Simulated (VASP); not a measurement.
**Local probes of Osmium**

Wanted: the field gradients at the nuclei of Osmium. The cell has space group P6_3/mmc. The start is a cell from a database of measured crystal structures.

Method: LDA; plane waves and PAW (Os_pv), in the first sound run; inputs show where later runs differ, in VASP 6.6.1.

## 1. The structure

The structure is hexagonal, space group P6_3/mmc (No. 194). Conventional cell: a = 2.734 Å, b = 2.734 Å, c = 4.320 Å, α = 90.00°, β = 90.00°, γ = 120.00°. Nearest to Os lie 12 Os at 2.68 to 2.73 Å.

## 2. Local probes at LDA

Field gradients probe the charge near the nuclei, so LASPH is on and the cutoff is at least 1.4 times the default of the data sets; this run is at LDA.

Input file INCAR:

```
SYSTEM = Os
PREC = Accurate
ENCUT = 400
EDIFF = 1E-07
NELM = 100
ISMEAR = -1
SIGMA = 0.05
LREAL = .FALSE.
ALGO = Normal
GGA = CA
NBANDS = 20
LORBIT = 11
LWAVE = .FALSE.
LCHARG = .FALSE.
KPAR = 2
LEFG = .TRUE.
ICORELEVEL = 1
LASPH = .TRUE.
```

Input file POSCAR:

```
Os
1.0
    2.7341000000      0.0000000000      0.0000000000
   -1.3670500000      2.3678000565      0.0000000000
    0.0000000000      0.0000000000      4.3197000000
Os
2
Direct
    0.6666666667      0.3333333333      0.7500000000
    0.3333333333      0.6666666667      0.2500000000
```

Input file KPOINTS:

```
Automatic mesh
0
Gamma
12 12 6
0 0 0
```

PAW data sets: Os_pv (PBE family, release 64).

Run with:

```
mpirun -np 2 vasp_std
```

The log of the run:

```text
[banner, memory and clock lines left out]
running    2 mpi-ranks, on    1 nodes
 distrk:  each k-point on    1 cores,    2 groups
 distr:  one band on    1 cores,    1 groups

 POSCAR found type information on POSCAR Os
 POSCAR found :  1 types and       2 ions
|                                                                             |
|               ----> ADVICE to this user running VASP <----                  |
|                                                                             |
|     You enforced a specific xc type in the INCAR file but a different       |
|     [... a line on the potential file left out ...]
|     I HOPE YOU KNOW WHAT YOU ARE DOING!                                     |
|                                                                             |

 LDA part: xc-table for (Slater(with rela. corr.)+CA(PZ))
 , standard interpolation
 POSCAR, INCAR and KPOINTS ok, starting setup
 FFT: planning ... GRIDC
 FFT: planning ... GRID_SOFT
 FFT: planning ... GRID
 WAVECAR not read
 entering main loop
       N       E                     dE             d eps       ncg     rms          rms(c)
DAV:   1     0.247876837009E+03    0.24788E+03   -0.13976E+04  3056   0.155E+03
DAV:   2    -0.155284984410E+02   -0.26341E+03   -0.25498E+03  3068   0.500E+02
DAV:   3    -0.269607904990E+02   -0.11432E+02   -0.10875E+02  3488   0.988E+01
DAV:   4    -0.271155619682E+02   -0.15477E+00   -0.15434E+00  3280   0.114E+01
DAV:   5    -0.271164879086E+02   -0.92594E-03   -0.92586E-03  3424   0.942E-01    0.253E+01
DAV:   6    -0.256794489554E+02    0.14370E+01   -0.18790E+00  3448   0.138E+01    0.106E+01
DAV:   7    -0.253944027161E+02    0.28505E+00   -0.85836E-01  3444   0.870E+00    0.914E-01
DAV:   8    -0.253856027515E+02    0.88000E-02   -0.24911E-02  3060   0.182E+00    0.314E-01
DAV:   9    -0.253849002709E+02    0.70248E-03   -0.10009E-03  3460   0.356E-01    0.437E-02
DAV:  10    -0.253849101108E+02   -0.98399E-05   -0.39051E-05  3256   0.668E-02    0.151E-02
DAV:  11    -0.253849088161E+02    0.12947E-05   -0.10524E-06  3424   0.101E-02    0.345E-03
DAV:  12    -0.253849087251E+02    0.91005E-07   -0.84777E-08  1888   0.273E-03
ion   1
     0.0000000     0.0000000     0.0000000    -0.3085231    -0.0000000    -0.0000000
     0.0000668     0.0000000     0.0000000    -0.3085230    -0.0000000    -0.0000000
     0.0000920     0.0000000     0.0000000    -0.3085230    -0.0000000    -0.0000000
     0.0001268     0.0000000     0.0000000    -0.3085230    -0.0000000    -0.0000000
     0.0001746     0.0000000     0.0000000    -0.3085230    -0.0000000    -0.0000000

     0.0000000     0.0000000     0.0000000    48.3491688    -0.0000000    -0.0000002
     0.0000668     0.0000000     0.0000000    48.2921821    -0.0000000    -0.0000002
     0.0000920     0.0000000     0.0000000    48.2652957    -0.0000000    -0.0000002
     0.0001268     0.0000000     0.0000000    48.2244888    -0.0000000    -0.0000002
     0.0001746     0.0000000     0.0000000    48.1628241    -0.0000000    -0.0000002

ion   2
     0.0000000     0.0000000    -0.0000000    -0.3085231    -0.0000000    -0.0000000
     0.0000668     0.0000000    -0.0000000    -0.3085230    -0.0000000    -0.0000000
     0.0000920     0.0000000    -0.0000000    -0.3085230    -0.0000000    -0.0000000
     0.0001268     0.0000000    -0.0000000    -0.3085230    -0.0000000    -0.0000000
     0.0001746     0.0000000    -0.0000000    -0.3085230    -0.0000000    -0.0000000

     0.0000000     0.0000000    -0.0000000    48.3491688    -0.0000000    -0.0000002
     0.0000668     0.0000000    -0.0000000    48.2921821    -0.0000000    -0.0000002
     0.0000920     0.0000000    -0.0000000    48.2652957    -0.0000000    -0.0000002
     0.0001268     0.0000000    -0.0000000    48.2244888    -0.0000000    -0.0000002
     0.0001746     0.0000000    -0.0000000    48.1628241    -0.0000000    -0.0000002

   1 F= -.25384909E+02 E0= -.25379604E+02  d E =-.106094E-01
```

The job ended after 18 s (2 MPI ranks of Intel Xeon Platinum 8488C (Sapphire Rapids), shared host; peak memory 0.25 GiB; 26 s of CPU time).

Lines that name or quote the potential files are left out of all logs, and their timing lines are given in words.

Parts of OUTCAR (step 2):

```text
ion  position               nearest neighbor table
   1  0.667  0.333  0.750-   2 2.68   2 2.68   2 2.68   2 2.68   2 2.68   2 2.68
   2  0.333  0.667  0.250-   1 2.68   1 2.68   1 2.68   1 2.68   1 2.68   1 2.68

  LATTYP: Found a hexagonal cell.
 ALAT       =     2.7341000000
 C/A-ratio  =     1.5799348963

 Subroutine GETGRP returns: Found 24 space group operations
 (whereof 12 operations were pure point group operations)

The static configuration has the point symmetry D_3d.
 The point group associated with its full space group is D_6h.

 Found     76 irreducible k-points:

   k-points           NKPTS =     76   k-points in BZ     NKDIM =     76   number of bands    NBANDS=     20

   dimension x,y,z NGX =    18 NGY =   18 NGZ =   28
   dimension x,y,z NGXF=    36 NGYF=   36 NGZF=   56

   ENCUT  =  400.0 eV  29.40 Ry    5.42 a.u.   4.46  4.46  7.04*2*pi/ulx,y,z

   NELECT =      28.0000    total number of electrons

 k-points in reciprocal lattice and weights: Automatic mesh
   0.00000000  0.00000000  0.00000000       0.001
   0.08333333  0.00000000  0.00000000       0.007
   0.16666667  0.00000000  0.00000000       0.007
   0.25000000  0.00000000  0.00000000       0.007
   0.33333333  0.00000000  0.00000000       0.007
   0.41666667  0.00000000  0.00000000       0.007
   0.50000000  0.00000000  0.00000000       0.003
   0.08333333  0.08333333  0.00000000       0.007
   0.16666667  0.08333333  0.00000000       0.014
[...]
0.33333333  0.25000000  0.50000000       0.014
   0.33333333  0.33333333  0.50000000       0.002

 the core state eigenenergies are
   1-  1s -73833.5663  2s -12846.0933  2p -11181.2046  3s  -2979.3240  3p  -2490.7062
       3d  -1945.8096  4s   -618.1029  4p   -457.8809  4d   -259.2041  4f    -38.4438
       5s    -77.7257
   2-  1s -73833.5663  2s -12846.0933  2p -11181.2046  3s  -2979.3240  3p  -2490.7062
       3d  -1945.8096  4s   -618.1029  4p   -457.8809  4d   -259.2041  4f    -38.4438
       5s    -77.7257

 E-fermi :   8.7689

 k-point     1 :       0.0000    0.0000    0.0000
  band No.  band energies     occupation
    ...
     11       5.9863      2.00000
     12       6.5762      2.00000
     13       6.5762      2.00000
     14       7.2432      2.00000
     15       7.2432      2.00000
     16       8.9346      0.07013
     17      10.5194      0.00000
     18      10.5194      0.00000
     19      17.9012      0.00000
     20      22.9246      0.00000

 k-point     2 :       0.0833    0.0000    0.0000
  band No.  band energies     occupation
    ...
     12       6.4672      2.00000
     13       6.8090      2.00000
     14       6.8618      2.00000
     15       7.0463      2.00000
     16       7.9130      2.00000
     17      10.6558      0.00000
     18      12.0041      0.00000
     19      17.8768      0.00000
     20      23.5006      0.00000

 k-point     3 :       0.1667    0.0000    0.0000
  band No.  band energies     occupation
    ...
     12       6.5852      2.00000
     13       6.7042      2.00000
     14       7.1000      2.00000
     15       7.2761      2.00000
     16       7.4821      2.00000
     17      10.9475      0.00000
     18      14.2092      0.00000
     19      17.7322      0.00000
     20      24.6886      0.00000

  Total       -0.6678711     -0.6678711     -0.4184138      0.0000000      0.0000000      0.0000000
  in kB      -38.2639900    -38.2639900    -23.9719597      0.0000000      0.0000000      0.0000000
  external PRESSURE =     -33.4999799 kB  Pullay stress =       0.0000000 kB

  energy-cutoff  :      400.00
  volume of cell :       27.96
      direct lattice vectors                 reciprocal lattice vectors
     2.734100000  0.000000000  0.000000000     0.365751070  0.211166479  0.000000000
    -1.367050000  2.367800057  0.000000000     0.000000000  0.422332957  0.000000000
     0.000000000  0.000000000  4.319700000     0.000000000  0.000000000  0.231497558

 POSITION                                       TOTAL-FORCE (eV/Angst)
 -----------------------------------------------------------------------------------
      1.36705      0.78927      3.23977        -0.000000      0.000000      0.000000
     -0.00000      1.57853      1.07993         0.000000     -0.000000      0.000000
 -----------------------------------------------------------------------------------
    total drift:                               -0.000000      0.000000     -0.000000

  FREE ENERGIE OF THE ION-ELECTRON SYSTEM (eV)
  ---------------------------------------------------
  free  energy   TOTEN  =       -25.3849087251 eV

  energy  without entropy=      -25.3742993658  energy(sigma->0) =      -25.37960405

 Electric field gradients after diagonalization (V/A^2)
 (convention: |V_zz| > |V_xx| > |V_yy|)
----------------------------------------------------------------------
 ion       V_xx      V_yy      V_zz     asymmetry (V_yy - V_xx)/ V_zz
----------------------------------------------------------------------
   1      30.364    30.363   -60.726       0.000
   2      30.364    30.363   -60.726       0.000
----------------------------------------------------------------------

 total charge
# of ion       s       p       d       tot
------------------------------------------
    1        0.548   6.559   5.638  12.744
    2        0.548   6.559   5.638  12.744
--------------------------------------------------
tot          1.095  13.117  11.276  25.489

[... 3 further parts left out ...]
```

These are scalar-relativistic Kohn-Sham levels of the ground state, with no core hole, so they are not binding energies. The PAW data sets were made with PBE, though LDA sets exist; this is a small mismatch.

This step gave:

```yaml
free_energy_toten: -25.38 eV
energy_at_zero_smearing: -25.38 eV
fermi_energy: 8.769 eV
pressure: -3.350 GPa
```

The two shallowest core shells; atoms whose shallowest level rounds to another's at 0.01 eV are left out. Core levels, by row:

```csv
atom,shell,level below the Fermi level (eV)
Os1,5s,86.49
Os1,4f,47.21
```

Electric field gradients, by row:

```csv
atom,Vxx (V/Å²),Vyy (V/Å²),Vzz (V/Å²),asymmetry
Os1,30.36,30.36,-60.73,0
Os2,30.36,30.36,-60.73,0
```

The largest gradient is -60.73 V/Å², at Os1.

## 3. Changed settings

The first run is repeated with other settings.

INCAR: that of step 2 with these lines changed.

```diff
@@ -1,4 +1,4 @@
 SYSTEM = Os
-PREC = Accurate
-ENCUT = 400
+PREC = Medium
+ENCUT = 450
 EDIFF = 1E-07
@@ -8,3 +8,3 @@
 LREAL = .FALSE.
-ALGO = Normal
+ALGO = Fast
 GGA = CA
```

POSCAR is that of step 2.

KPOINTS is that of step 2.

Run with:

```
mpirun -np 2 vasp_std
```

The log of the run:

```text
[banner, memory and clock lines left out]
running    2 mpi-ranks, on    1 nodes
 distrk:  each k-point on    1 cores,    2 groups
 distr:  one band on    1 cores,    1 groups

 POSCAR found type information on POSCAR Os
 POSCAR found :  1 types and       2 ions
 [... a notice as in an earlier step ...]

 LDA part: xc-table for (Slater(with rela. corr.)+CA(PZ))
 , standard interpolation
 POSCAR, INCAR and KPOINTS ok, starting setup
 FFT: planning ... GRIDC
 FFT: planning ... GRID_SOFT
 FFT: planning ... GRID
 WAVECAR not read
 entering main loop
       N       E                     dE             d eps       ncg     rms          rms(c)
DAV:   1     0.256562640035E+03    0.25656E+03   -0.14809E+04  3056   0.166E+03
DAV:   2    -0.149109766318E+02   -0.27147E+03   -0.26248E+03  3076   0.518E+02
DAV:   3    -0.269441306146E+02   -0.12033E+02   -0.11434E+02  3452   0.102E+02
DAV:   4    -0.271170547466E+02   -0.17292E+00   -0.17181E+00  3320   0.119E+01
DAV:   5    -0.271180820120E+02   -0.10273E-02   -0.10272E-02  3408   0.996E-01    0.253E+01
RMM:   6    -0.256602101763E+02    0.14579E+01   -0.16394E+00  3334   0.109E+01    0.927E+00
RMM:   7    -0.253863979159E+02    0.27381E+00   -0.15787E+00  3588   0.895E+00    0.811E-01
RMM:   8    -0.253910697763E+02   -0.46719E-02   -0.13359E-01  3742   0.420E+00    0.188E+00
RMM:   9    -0.253936749484E+02   -0.26052E-02   -0.31002E-02  3978   0.143E+00    0.105E+00
RMM:  10    -0.254000766493E+02   -0.64017E-02   -0.97777E-02  4780   0.299E+00    0.684E-01
RMM:  11    -0.253866733412E+02    0.13403E-01   -0.22427E-02  3329   0.131E+00    0.596E-01
RMM:  12    -0.253865513390E+02    0.12200E-03   -0.47780E-03  3652   0.511E-01    0.234E-01
RMM:  13    -0.253866352073E+02   -0.83868E-04   -0.22067E-04  3904   0.158E-01    0.748E-02
RMM:  14    -0.253865563584E+02    0.78849E-04   -0.34259E-04  3926   0.168E-01    0.359E-02
RMM:  15    -0.253865609280E+02   -0.45696E-05   -0.44813E-05  3931   0.682E-02    0.953E-03
RMM:  16    -0.253865613476E+02   -0.41958E-06   -0.55417E-06  3875   0.240E-02    0.234E-02
RMM:  17    -0.253865612728E+02    0.74822E-07   -0.10873E-06  3421   0.122E-02    0.943E-03
 num prob  num prob RMM:  18    -0.253865613161E+02   -0.43366E-07   -0.32971E-07  2470   0.534E-03
ion   1
     0.0000000     0.0000000    -0.0000000    -0.3080744     0.0000000    -0.0000000
     0.0000668     0.0000000    -0.0000000    -0.3080743     0.0000000    -0.0000000
     0.0000920     0.0000000    -0.0000000    -0.3080743     0.0000000    -0.0000000
     0.0001268     0.0000000    -0.0000000    -0.3080743     0.0000000    -0.0000000
     0.0001746     0.0000000    -0.0000000    -0.3080743     0.0000000    -0.0000000

     0.0000000     0.0000000    -0.0000000    48.3915204     0.0000000    -0.0000002
     0.0000668     0.0000000    -0.0000000    48.3344853     0.0000000    -0.0000002
     0.0000920     0.0000000    -0.0000000    48.3075754     0.0000000    -0.0000002
     0.0001268     0.0000000    -0.0000000    48.2667324     0.0000000    -0.0000002
     0.0001746     0.0000000    -0.0000000    48.2050126     0.0000000    -0.0000002

ion   2
     0.0000000     0.0000000    -0.0000000    -0.3080744     0.0000000    -0.0000000
     0.0000668     0.0000000    -0.0000000    -0.3080743     0.0000000    -0.0000000
     0.0000920     0.0000000    -0.0000000    -0.3080743     0.0000000    -0.0000000
     0.0001268     0.0000000    -0.0000000    -0.3080743     0.0000000    -0.0000000
     0.0001746     0.0000000    -0.0000000    -0.3080743     0.0000000    -0.0000000

     0.0000000     0.0000000    -0.0000000    48.3915204     0.0000000    -0.0000002
     0.0000668     0.0000000    -0.0000000    48.3344853     0.0000000    -0.0000002
     0.0000920     0.0000000    -0.0000000    48.3075754     0.0000000    -0.0000002
     0.0001268     0.0000000    -0.0000000    48.2667324     0.0000000    -0.0000002
     0.0001746     0.0000000    -0.0000000    48.2050126     0.0000000    -0.0000002

   1 F= -.25386561E+02 E0= -.25381257E+02  d E =-.106088E-01
```

Run time: 16 s. Hardware: 2 MPI ranks; peak memory 0.23 GiB.

Parts of OUTCAR (step 3):

```text
 Found     76 irreducible k-points:

   dimension x,y,z NGX =    14 NGY =   14 NGZ =   24
   dimension x,y,z NGXF=    18 NGYF=   18 NGZF=   28

   ENCUT  =  450.0 eV  33.07 Ry    5.75 a.u.   4.73  4.73  7.47*2*pi/ulx,y,z

   NELECT =      28.0000    total number of electrons

 the core state eigenenergies are
   1-  1s -73833.5660  2s -12846.0930  2p -11181.2043  3s  -2979.3237  3p  -2490.7059
       3d  -1945.8093  4s   -618.1026  4p   -457.8807  4d   -259.2038  4f    -38.4436
       5s    -77.7256
   2-  1s -73833.5660  2s -12846.0930  2p -11181.2043  3s  -2979.3237  3p  -2490.7059
       3d  -1945.8093  4s   -618.1026  4p   -457.8807  4d   -259.2038  4f    -38.4436
       5s    -77.7256

 E-fermi :   8.7688

 k-point     1 :       0.0000    0.0000    0.0000
  band No.  band energies     occupation
    ...
     11       5.9861      2.00000
     12       6.5760      2.00000
     13       6.5761      2.00000
     14       7.2432      2.00000
     15       7.2432      2.00000
     16       8.9347      0.06993
     17      10.5193      0.00000
     18      10.5194      0.00000
     19      17.9011      0.00000
     20      22.9246      0.00000

 k-point     2 :       0.0833    0.0000    0.0000
  band No.  band energies     occupation
    ...
     12       6.4670      2.00000
     13       6.8089      2.00000
     14       6.8618      2.00000
     15       7.0463      2.00000
     16       7.9130      2.00000
     17      10.6557      0.00000
     18      12.0040      0.00000
     19      17.8766      0.00000
     20      23.5006      0.00000

  Total       -0.6370235     -0.6370235     -0.4140848      0.0000000      0.0000000      0.0000000
  in kB      -36.4966496    -36.4966496    -23.7239418      0.0000000      0.0000000      0.0000000
  external PRESSURE =     -32.2390803 kB  Pullay stress =       0.0000000 kB

  energy-cutoff  :      450.00
  volume of cell :       27.96
      direct lattice vectors                 reciprocal lattice vectors
     2.734100000  0.000000000  0.000000000     0.365751070  0.211166479  0.000000000
    -1.367050000  2.367800057  0.000000000     0.000000000  0.422332957  0.000000000
     0.000000000  0.000000000  4.319700000     0.000000000  0.000000000  0.231497558

 POSITION                                       TOTAL-FORCE (eV/Angst)
 -----------------------------------------------------------------------------------
      1.36705      0.78927      3.23977         0.000000     -0.000000      0.000000
     -0.00000      1.57853      1.07993        -0.000000      0.000000      0.000000
 -----------------------------------------------------------------------------------
    total drift:                               -0.000000      0.000000     -0.000000

  FREE ENERGIE OF THE ION-ELECTRON SYSTEM (eV)
  ---------------------------------------------------
  free  energy   TOTEN  =       -25.3865613161 eV

  energy  without entropy=      -25.3759525230  energy(sigma->0) =      -25.38125692

 Electric field gradients after diagonalization (V/A^2)
 (convention: |V_zz| > |V_xx| > |V_yy|)
----------------------------------------------------------------------
 ion       V_xx      V_yy      V_zz     asymmetry (V_yy - V_xx)/ V_zz
----------------------------------------------------------------------
   1      36.246    24.531   -60.777       0.193
   2      36.246    24.531   -60.777       0.193
----------------------------------------------------------------------

 total charge
# of ion       s       p       d       tot
------------------------------------------
    1        0.548   6.559   5.638  12.744
    2        0.548   6.559   5.638  12.744
--------------------------------------------------
tot          1.095  13.117  11.276  25.488

[... 6 parts as in an earlier step ...]

[... 4 further parts left out ...]
```

The run ended without an error. Its largest |Vzz| is 60.777 V/Å², against 60.726 in the first run. It isn't used below.

[end of part 1 of 2]

[Lines on the potential files, build, host, timing and source positions are cut from VASP's logs without a mark.]

[Logs are printed without paths, hosts, clocks, repeated set-up lines and the standing remarks that a program may print on its own settings, such as how far it seeks lower states.]

[Hosts, paths, dates, database ids (printed as entryN), source tags and the programs' standing remarks are cut or masked in the printed files.]
